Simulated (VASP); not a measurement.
# Band-edge properties of CdCl2, part 9 of 10

Aim: the gap of CdCl2, the masses at its band edges and their response to strain. The start is a computed cell from the Materials Project.

VASP 6.6.1, plane waves and PAW; the level of theory is named at each step.

So far, least gap on mesh and path (eV): step 3 (bands on a dense mesh, PBEsol) 2.99; step 5 (bands with spin-orbit coupling, PBEsol, spin-orbit coupling) 2.96; step 8 (bands on the mesh of the strain series, PBEsol) 2.99; step 10 (bands of the strained cell, strain hydrostatic -0.5 %, PBEsol) 2.97; step 18 (bands of the strained cell, PBEsol) 2.98.

### 20. Bands of the strained cell

Level of this step: PBEsol; plane waves and PAW (Cd, Cl) (VASP).

INCAR reads:

```
SYSTEM = CdCl2
PREC = Accurate
ENCUT = 400
EDIFF = 1E-06
NELM = 100
ISMEAR = 0
SIGMA = 0.02
LREAL = .FALSE.
ALGO = Normal
GGA = PS
NBANDS = 26
LORBIT = 11
LWAVE = .FALSE.
LCHARG = .FALSE.
KPAR = 4
ISIF = 2
```

POSCAR reads:

```
CdCl2
1.0
    4.0770760000      0.0000000000      0.0000000000
    0.0000000000      4.0974613800      0.0000000000
    0.0000000000      0.0000000000      5.3465560000
Cd Cl
1 2
Direct
    0.5000000000      0.5000000000      0.5007887625
    0.0000000000      0.5000000000      0.2360628600
    0.5000000000      0.0000000000      0.7631483775
```

KPOINTS reads:

```
Automatic mesh
0
Gamma
8 8 6
0 0 0
```

KPOINTS_OPT reads:

```
Line mode
16
Line-mode
Reciprocal
  0.00000000   0.00000000   0.00000000 GAMMA
  0.50000000   0.00000000   0.00000000 X

  0.50000000   0.00000000   0.00000000 X
  0.50000000   0.50000000   0.00000000 S

  0.50000000   0.50000000   0.00000000 S
  0.00000000   0.50000000   0.00000000 Y

  0.00000000   0.50000000   0.00000000 Y
  0.00000000   0.00000000   0.00000000 GAMMA

  0.00000000   0.00000000   0.00000000 GAMMA
  0.00000000   0.00000000   0.50000000 Z

  0.00000000   0.00000000   0.50000000 Z
  0.50000000   0.00000000   0.50000000 U

  0.50000000   0.00000000   0.50000000 U
  0.50000000   0.50000000   0.50000000 R

  0.50000000   0.50000000   0.50000000 R
  0.00000000   0.50000000   0.50000000 T

  0.00000000   0.50000000   0.50000000 T
  0.00000000   0.00000000   0.50000000 Z

  0.00000000   0.50000000   0.00000000 Y
  0.00000000   0.50000000   0.50000000 T

  0.50000000   0.00000000   0.50000000 U
  0.50000000   0.00000000   0.00000000 X

  0.50000000   0.50000000   0.00000000 S
  0.50000000   0.50000000   0.50000000 R
```

The projector-augmented-wave data sets are Cd and Cl (PBE family, release 64).

On the command line:

```console
$ mpirun -np 4 vasp_std
```

The program printed:

```text
[... set-up lines as in an earlier step ...]
 entering main loop
       N       E                     dE             d eps       ncg     rms          rms(c)
DAV:   1     0.154958273294E+03    0.15496E+03   -0.10364E+04  5224   0.719E+02
DAV:   2     0.609547936364E+00   -0.15435E+03   -0.14801E+03  6296   0.208E+02
DAV:   3    -0.875671207862E+01   -0.93663E+01   -0.93255E+01  6440   0.527E+01
DAV:   4    -0.884301707412E+01   -0.86305E-01   -0.86283E-01  6434   0.522E+00
[...]
DAV:  12    -0.815970827980E+01   -0.37781E-04   -0.36075E-05  5600   0.310E-02    0.633E-03
DAV:  13    -0.815971180260E+01   -0.35228E-05   -0.43940E-06  6370   0.148E-02    0.699E-03
DAV:  14    -0.815971269999E+01   -0.89740E-06   -0.97258E-07  4838   0.548E-03
   1 F= -.81597127E+01 E0= -.81597127E+01  d E =-.119372E-32
 Start KPOINTS_OPT (optional k-point list driver)
k-point batch [1-100\192]
       N       E                     dE             ncg
DAV:   1    -0.843497390338E+03   -0.44353E+05     5248
DAV:   2    -0.160823419751E+05   -0.15239E+05     6302
DAV:   3    -0.169906234692E+05   -0.90828E+03     6382
DAV:   4    -0.169991137216E+05   -0.84903E+01     6308
DAV:   5    -0.169992433644E+05   -0.12964E+00     6504
DAV:   6    -0.169992459707E+05   -0.26062E-02     6388
DAV:   7    -0.169992460289E+05   -0.58214E-04     6494
DAV:   8    -0.169992460301E+05   -0.11659E-05     4764
DAV:   9    -0.169992460302E+05   -0.17383E-06     4042
k-point batch [101-192\192]
       N       E                     dE             ncg
DAV:   1     0.409571252837E+04   -0.62295E+05     4808
DAV:   2    -0.980030822797E+04   -0.13896E+05     5768
DAV:   3    -0.106024653346E+05   -0.80216E+03     5826
DAV:   4    -0.106099602931E+05   -0.74950E+01     6252
DAV:   5    -0.106100765312E+05   -0.11624E+00     6010
DAV:   6    -0.106100788826E+05   -0.23514E-02     6282
DAV:   7    -0.106100789347E+05   -0.52039E-04     5884
DAV:   8    -0.106100789358E+05   -0.10721E-05     5016
DAV:   9    -0.106100789359E+05   -0.14240E-06     4324
```

Run time: 40 s. Hardware: 4 MPI ranks of Intel Xeon Platinum 8488C (Sapphire Rapids), shared host; peak memory 1.4 GiB.

OUTCAR, selected parts (step 20):

```text
  Total       -0.3772923     -0.4639749     -0.1294196      0.0000000      0.0000000      0.0000000
  in kB       -6.7678508     -8.3227579     -2.3215224      0.0000000      0.0000000      0.0000000
  external PRESSURE =      -5.8040437 kB  Pullay stress =       0.0000000 kB

 POSITION                                       TOTAL-FORCE (eV/Angst)
 -----------------------------------------------------------------------------------
      2.03854      2.04873      2.67750         0.000000      0.000000     -0.000640
      0.00000      2.04873      1.26212         0.000000      0.000000      0.000376
      2.03854      0.00000      4.08022         0.000000      0.000000      0.000264
 -----------------------------------------------------------------------------------
    total drift:                                0.000000      0.000000     -0.000294

  FREE ENERGIE OF THE ION-ELECTRON SYSTEM (eV)
  ---------------------------------------------------
  free  energy   TOTEN  =        -8.1597127000 eV

  energy  without entropy=       -8.1597127000  energy(sigma->0) =       -8.15971270

[... 2 parts as in an earlier step ...]

[... 1 further part left out ...]
[key lines of the parts left out:]
E-fermi :  -1.3824
```

The run ends at a pressure of -0.58 GPa, with forces up to 6.4e-4 eV/Å.

### 21. Strained cell, atoms relaxed

Changes to INCAR since step 20:

```diff
@@ -10,3 +10,3 @@
 GGA = PS
-NBANDS = 26
+NBANDS = 19
 LORBIT = 11
@@ -15,2 +15,5 @@
 KPAR = 4
+IBRION = 2
+NSW = 30
 ISIF = 2
+EDIFFG = -0.003
```

POSCAR reads:

```
CdCl2
1.0
    4.0770760000      0.0000000000      0.0000000000
    0.0000000000      4.0770760000      0.0000000000
    0.0000000000      0.0000000000      5.3198232200
Cd Cl
1 2
Direct
    0.5000000000      0.5000000000      0.5000000000
    0.0000000000      0.5000000000      0.2354569280
    0.5000000000      0.0000000000      0.7645430720
```

KPOINTS is that of step 20.

On the command line:

```console
$ mpirun -np 4 vasp_std
```

The program printed:

```text
[... set-up lines as in an earlier step ...]
 entering main loop
       N       E                     dE             d eps       ncg     rms          rms(c)
DAV:   1     0.160439636020E+03    0.16044E+03   -0.10908E+04  2288   0.985E+02
DAV:   2     0.138501421693E+01   -0.15905E+03   -0.15479E+03  2774   0.263E+02
DAV:   3    -0.872875455198E+01   -0.10114E+02   -0.10081E+02  2683   0.683E+01
DAV:   4    -0.883815539698E+01   -0.10940E+00   -0.10937E+00  2771   0.755E+00
[...]
DAV:  12    -0.816057621846E+01   -0.59379E-04   -0.65200E-05  2465   0.631E-02    0.556E-03
DAV:  13    -0.816057809049E+01   -0.18720E-05   -0.37632E-06  2998   0.203E-02    0.665E-03
DAV:  14    -0.816057904574E+01   -0.95525E-06   -0.12189E-06  2026   0.716E-03
   1 F= -.81605790E+01 E0= -.81605790E+01  d E =-.816058E+01
[...]
N       E                     dE             d eps       ncg     rms          rms(c)
DAV:   1    -0.816065744008E+01   -0.79350E-04   -0.12051E-02  2313   0.519E-01    0.603E-02
DAV:   2    -0.816069718683E+01   -0.39747E-04   -0.43916E-04  2650   0.128E-01    0.242E-02
DAV:   3    -0.816069590460E+01    0.12822E-05   -0.37843E-06  2871   0.142E-02    0.160E-02
DAV:   4    -0.816069526528E+01    0.63932E-06   -0.68285E-06  2349   0.142E-02
   2 F= -.81606953E+01 E0= -.81606953E+01  d E =-.116220E-03
 trial-energy change:   -0.000116  1 .order   -0.000115   -0.000135   -0.000095
 step:   3.3411(harm=  3.3411)  dis= 0.00603  next Energy=    -8.160805 (dE=-0.226E-03)
[...]
N       E                     dE             d eps       ncg     rms          rms(c)
DAV:   1    -0.816061297436E+01    0.82930E-04   -0.66185E-02  2301   0.122E+00    0.141E-01
DAV:   2    -0.816083092907E+01   -0.21795E-03   -0.24199E-03  2629   0.299E-01    0.556E-02
DAV:   3    -0.816082476177E+01    0.61673E-05   -0.20956E-05  2877   0.335E-02    0.370E-02
DAV:   4    -0.816082193922E+01    0.28226E-05   -0.34673E-05  2516   0.320E-02    0.999E-03
DAV:   5    -0.816082220870E+01   -0.26948E-06   -0.52088E-06  2481   0.129E-02
   3 F= -.81608222E+01 E0= -.81608222E+01  d E =-.243163E-03
[...]
reached required accuracy - stopping structural energy minimisation
```

Elapsed: 16 s, on 4 MPI ranks; peak memory 0.83 GiB.

Parts of OUTCAR (step 21):

```text
  Total       -0.3566108     -0.3566108     -0.0904313      0.0000000      0.0000000     -0.0000000
  in kB       -6.4611561     -6.4611561     -1.6384558      0.0000000      0.0000000     -0.0000000
  external PRESSURE =      -4.8535893 kB  Pullay stress =       0.0000000 kB

 POSITION                                       TOTAL-FORCE (eV/Angst)
 -----------------------------------------------------------------------------------
      2.03854      2.03854      2.65991         0.000000      0.000000      0.000000
      0.00000      2.03854      1.24656         0.000000      0.000000     -0.002812
      2.03854      0.00000      4.07326         0.000000      0.000000      0.002812
 -----------------------------------------------------------------------------------
    total drift:                                0.000000      0.000000      0.000000

  FREE ENERGIE OF THE ION-ELECTRON SYSTEM (eV)
  ---------------------------------------------------
  free  energy   TOTEN  =        -8.1608222087 eV

  energy  without entropy=       -8.1608222087  energy(sigma->0) =       -8.16082221

[... 2 parts as in an earlier step ...]

[... 2 further parts left out ...]
[key lines of the parts left out:]
E-fermi :  -1.3237
```

### 22. Bands of the strained cell

Changes to INCAR since step 21:

```diff
@@ -10,3 +10,3 @@
 GGA = PS
-NBANDS = 19
+NBANDS = 26
 LORBIT = 11
@@ -15,5 +15,2 @@
 KPAR = 4
-IBRION = 2
-NSW = 30
 ISIF = 2
-EDIFFG = -0.003
```

POSCAR reads:

```
CdCl2
1.0
    4.0770760000      0.0000000000      0.0000000000
    0.0000000000      4.0770760000      0.0000000000
    0.0000000000      0.0000000000      5.3198232200
Cd Cl
1 2
Direct
    0.5000000000      0.5000000000      0.5000000000
    0.0000000000      0.5000000000      0.2343234003
    0.5000000000      0.0000000000      0.7656765997
```

KPOINTS is that of step 21.

KPOINTS_OPT reads:

```
Line mode
16
Line-mode
Reciprocal
  0.00000000   0.00000000   0.00000000 GAMMA
  0.00000000   0.50000000   0.00000000 X

  0.00000000   0.50000000   0.00000000 X
  0.50000000   0.50000000   0.00000000 M

  0.50000000   0.50000000   0.00000000 M
  0.00000000   0.00000000   0.00000000 GAMMA

  0.00000000   0.00000000   0.00000000 GAMMA
  0.00000000   0.00000000   0.50000000 Z

  0.00000000   0.00000000   0.50000000 Z
  0.00000000   0.50000000   0.50000000 R

  0.00000000   0.50000000   0.50000000 R
  0.50000000   0.50000000   0.50000000 A

  0.50000000   0.50000000   0.50000000 A
  0.00000000   0.00000000   0.50000000 Z

  0.00000000   0.50000000   0.00000000 X
  0.00000000   0.50000000   0.50000000 R

  0.50000000   0.50000000   0.00000000 M
  0.50000000   0.50000000   0.50000000 A
```

On the command line:

```console
$ mpirun -np 4 vasp_std
```

The program printed:

```text
[... set-up lines as in an earlier step ...]
 entering main loop
       N       E                     dE             d eps       ncg     rms          rms(c)
DAV:   1     0.155248257253E+03    0.15525E+03   -0.10381E+04  3144   0.718E+02
DAV:   2     0.494235510476E+00   -0.15475E+03   -0.14818E+03  3774   0.209E+02
DAV:   3    -0.875559493193E+01   -0.92498E+01   -0.92092E+01  3924   0.525E+01
DAV:   4    -0.884135418433E+01   -0.85759E-01   -0.85736E-01  3844   0.523E+00
[...]
DAV:  12    -0.816081713223E+01   -0.34990E-04   -0.34652E-05  3382   0.303E-02    0.647E-03
DAV:  13    -0.816082055055E+01   -0.34183E-05   -0.43764E-06  3788   0.148E-02    0.694E-03
DAV:  14    -0.816082139898E+01   -0.84843E-06   -0.90769E-07  2924   0.524E-03
   1 F= -.81608214E+01 E0= -.81608214E+01  d E =-.431709E-28
 Start KPOINTS_OPT (optional k-point list driver)
k-point batch [1-60\144]
       N       E                     dE             ncg
DAV:   1    -0.431323984035E+03   -0.23419E+05     3136
DAV:   2    -0.956659376177E+04   -0.91353E+04     3724
DAV:   3    -0.101045179833E+05   -0.53792E+03     3936
DAV:   4    -0.101094166791E+05   -0.48987E+01     3772
DAV:   5    -0.101094916116E+05   -0.74933E-01     3970
DAV:   6    -0.101094931211E+05   -0.15094E-02     3798
DAV:   7    -0.101094931551E+05   -0.33997E-04     3914
DAV:   8    -0.101094931557E+05   -0.68440E-06     2820
[...]
k-point batch [121-144\144]
       N       E                     dE             ncg
DAV:   1     0.223198949718E+05   -0.18364E+05     1256
DAV:   2     0.187575215544E+05   -0.35624E+04     1532
DAV:   3     0.185531076414E+05   -0.20441E+03     1542
DAV:   4     0.185512498897E+05   -0.18578E+01     1668
DAV:   5     0.185512208988E+05   -0.28991E-01     1552
DAV:   6     0.185512203077E+05   -0.59112E-03     1638
DAV:   7     0.185512202945E+05   -0.13186E-04     1538
DAV:   8     0.185512202942E+05   -0.26748E-06     1296
```

Wall time 27 s (4 MPI ranks); peak memory 1 GiB; 97 s of CPU time.

Parts of OUTCAR (step 22):

```text
  Total       -0.3532123     -0.3532123     -0.0930737      0.0000000      0.0000000     -0.0000000
  in kB       -6.3995818     -6.3995818     -1.6863309      0.0000000      0.0000000     -0.0000000
  external PRESSURE =      -4.8284982 kB  Pullay stress =       0.0000000 kB

 POSITION                                       TOTAL-FORCE (eV/Angst)
 -----------------------------------------------------------------------------------
      2.03854      2.03854      2.65991         0.000000      0.000000      0.000000
      0.00000      2.03854      1.24656        -0.000000     -0.000000     -0.003029
      2.03854      0.00000      4.07326         0.000000     -0.000000      0.003029
 -----------------------------------------------------------------------------------
    total drift:                                0.000000      0.000000      0.000000

  FREE ENERGIE OF THE ION-ELECTRON SYSTEM (eV)
  ---------------------------------------------------
  free  energy   TOTEN  =        -8.1608213990 eV

  energy  without entropy=       -8.1608213990  energy(sigma->0) =       -8.16082140

[... 2 parts as in an earlier step ...]

[... 1 further part left out ...]
[key lines of the parts left out:]
E-fermi :  -1.3263
```

Electronic bands along the path, in eV, zero at the valence-band top; v1 is the highest filled band, c1 the lowest empty one:

```tsv
point	v4	v3	v2	v1	c1	c2	c3	c4
Γ	-1.35	-0.05	0.00	0.00	2.97	5.93	8.18	9.61
0.47 of the way	-1.17	-0.60	-0.35	-0.08	3.92	6.75	8.04	9.68
X	-1.02	-1.00	-0.89	-0.23	4.98	7.43	7.94	9.64
0.47 of the way	-1.37	-1.07	-1.04	-0.40	5.45	6.89	7.41	9.11
M	-1.27	-1.20	-1.20	-0.45	5.72	6.25	6.25	9.43
0.47 of the way	-1.52	-0.90	-0.67	-0.36	4.92	7.39	7.41	9.21
Γ	-1.35	-0.05	0.00	0.00	2.97	5.93	8.18	9.61
0.47 of the way	-1.24	-0.40	-0.12	-0.12	3.56	6.00	8.45	9.67
Z	-1.06	-0.78	-0.32	-0.32	4.41	5.84	9.18	9.68
0.47 of the way	-0.95	-0.50	-0.31	-0.28	4.48	6.77	8.29	9.30
R	-0.83	-0.39	-0.27	-0.23	4.28	7.41	8.52	8.80
0.53 of the way	-1.83	-0.83	-0.69	-0.44	5.50	7.79	7.90	9.45
A	-1.42	-1.42	-1.09	-0.72	6.21	7.60	7.60	10.08
0.47 of the way	-1.32	-1.06	-0.40	-0.26	5.24	7.85	8.19	8.28
Z	-1.06	-0.78	-0.32	-0.32	4.41	5.84	9.18	9.68
jump to X	-1.02	-1.00	-0.89	-0.23	4.98	7.43	7.94	9.64
0.53 of the way	-0.86	-0.65	-0.51	-0.23	4.58	7.46	8.25	9.11
R	-0.83	-0.39	-0.27	-0.23	4.28	7.41	8.52	8.80
jump to M	-1.27	-1.20	-1.20	-0.45	5.72	6.25	6.25	9.43
0.53 of the way	-1.32	-1.32	-1.19	-0.58	5.99	6.89	6.89	9.73
A	-1.42	-1.42	-1.09	-0.72	6.21	7.60	7.60	10.08
```

Of the projections kept (Cd, Cl), the largest for each band there; the rest of the weight can lie on other orbitals:

```tsv
point	v4	v3	v2	v1	c1	c2	c3	c4
Γ	Cl 0.86	Cl 0.89	Cl 0.91	Cl 0.91	Cd 0.54	Cd 0.87	Cd 0.87	Cd 0.80
X	Cl 0.93	Cl 0.83	Cl 0.80	Cl 0.97	Cd 0.54	Cl 0.68	Cd 0.65	Cd 0.83
M	Cl 0.90	Cl 0.92	Cl 0.92	Cl 1.00	Cd 0.65	Cd 0.69	Cd 0.69	Cd 0.69
Γ	Cl 0.86	Cl 0.89	Cl 0.91	Cl 0.91	Cd 0.54	Cd 0.87	Cd 0.87	Cd 0.80
Z	Cl 0.84	Cl 0.85	Cl 0.93	Cl 0.93	Cl 0.55	Cd 0.64	Cd 0.84	Cd 0.51
R	Cl 0.80	Cl 0.86	Cl 0.96	Cl 0.97	Cd 0.66	Cl 0.61	Cl 0.58	Cd 0.90
```

Between step 8 and this run (strain along z -0.5 %) the value for the least gap on mesh and path moves from 2.99 eV to 2.97 eV.

### 23. Strained cell, atoms relaxed

Changes to INCAR since step 22:

```diff
@@ -10,3 +10,3 @@
 GGA = PS
-NBANDS = 26
+NBANDS = 19
 LORBIT = 11
@@ -15,2 +15,5 @@
 KPAR = 4
+IBRION = 2
+NSW = 30
 ISIF = 2
+EDIFFG = -0.003
```

POSCAR reads:

```
CdCl2
1.0
    4.0770760000      0.0000000000      0.0000000000
    0.0000000000      4.0770760000      0.0000000000
    0.0000000000      0.0000000000      5.3732887800
Cd Cl
1 2
Direct
    0.5000000000      0.5000000000      0.5000000000
    0.0000000000      0.5000000000      0.2354569280
    0.5000000000      0.0000000000      0.7645430720
```

KPOINTS is that of step 22.

On the command line:

```console
$ mpirun -np 4 vasp_std
```

The program printed:

```text
[... set-up lines as in an earlier step ...]
 entering main loop
       N       E                     dE             d eps       ncg     rms          rms(c)
DAV:   1     0.159658390346E+03    0.15966E+03   -0.10808E+04  2280   0.983E+02
DAV:   2     0.150295183325E+01   -0.15816E+03   -0.15352E+03  2764   0.262E+02
DAV:   3    -0.873253415696E+01   -0.10235E+02   -0.10202E+02  2652   0.687E+01
DAV:   4    -0.884490926162E+01   -0.11238E+00   -0.11234E+00  2763   0.766E+00
[...]
DAV:  12    -0.816094695501E+01   -0.60985E-04   -0.66478E-05  2451   0.636E-02    0.561E-03
DAV:  13    -0.816094874344E+01   -0.17884E-05   -0.34853E-06  2961   0.191E-02    0.650E-03
DAV:  14    -0.816094971069E+01   -0.96726E-06   -0.11375E-06  2040   0.669E-03
   1 F= -.81609497E+01 E0= -.81609497E+01  d E =-.816095E+01
[...]
N       E                     dE             d eps       ncg     rms          rms(c)
DAV:   1    -0.816102531862E+01   -0.76575E-04   -0.11643E-02  2313   0.509E-01    0.601E-02
DAV:   2    -0.816106442221E+01   -0.39104E-04   -0.42510E-04  2659   0.126E-01    0.233E-02
DAV:   3    -0.816106334367E+01    0.10785E-05   -0.36958E-06  2882   0.140E-02    0.155E-02
DAV:   4    -0.816106302687E+01    0.31680E-06   -0.66075E-06  2341   0.140E-02
   2 F= -.81610630E+01 E0= -.81610630E+01  d E =-.113316E-03
 trial-energy change:   -0.000113  1 .order   -0.000111   -0.000130   -0.000092
 step:   3.3680(harm=  3.3680)  dis= 0.00598  next Energy=    -8.161169 (dE=-0.220E-03)
[...]
N       E                     dE             d eps       ncg     rms          rms(c)
DAV:   1    -0.816098071649E+01    0.82627E-04   -0.65418E-02  2313   0.121E+00    0.143E-01
DAV:   2    -0.816119818985E+01   -0.21747E-03   -0.23969E-03  2644   0.298E-01    0.553E-02
DAV:   3    -0.816119249622E+01    0.56936E-05   -0.20757E-05  2869   0.333E-02    0.369E-02
DAV:   4    -0.816119045810E+01    0.20381E-05   -0.35681E-05  2542   0.323E-02    0.980E-03
DAV:   5    -0.816119071612E+01   -0.25803E-06   -0.53331E-06  2475   0.130E-02
   3 F= -.81611907E+01 E0= -.81611907E+01  d E =-.241005E-03
[...]
reached required accuracy - stopping structural energy minimisation
```

The job ended after 16 s (4 MPI ranks; peak memory 0.81 GiB; 57 s of CPU time).

Parts of OUTCAR (step 23):

```text
  Total       -0.3919940     -0.3919940     -0.1390854      0.0000000      0.0000000     -0.0000000
  in kB       -7.0315675     -7.0315675     -2.4949076      0.0000000      0.0000000     -0.0000000
  external PRESSURE =      -5.5193476 kB  Pullay stress =       0.0000000 kB

 POSITION                                       TOTAL-FORCE (eV/Angst)
 -----------------------------------------------------------------------------------
      2.03854      2.03854      2.68664        -0.000000     -0.000000      0.000000
      0.00000      2.03854      1.27115         0.000000      0.000000      0.002909
      2.03854      0.00000      4.10214        -0.000000      0.000000     -0.002909
 -----------------------------------------------------------------------------------
    total drift:                                0.000000      0.000000      0.000000

  FREE ENERGIE OF THE ION-ELECTRON SYSTEM (eV)
  ---------------------------------------------------
  free  energy   TOTEN  =        -8.1611907161 eV

  energy  without entropy=       -8.1611907161  energy(sigma->0) =       -8.16119072

[... 2 parts as in an earlier step ...]

[... 2 further parts left out ...]
[key lines of the parts left out:]
E-fermi :  -1.4626
```

[end of part 9 of 10]

[Lines on the potential files, build, host, timing and source positions are cut from VASP's logs without a mark.]

[Logs are printed without paths, hosts, clocks, repeated set-up lines and the standing remarks that a program may print on its own settings, such as how far it seeks lower states.]

[Hosts, paths, dates, database ids (printed as entryN), source tags and the programs' standing remarks are cut or masked in the printed files.]

[In band tables of VASP the shares of atoms and orbitals are scaled to a sum of 1 inside the atoms' spheres.]
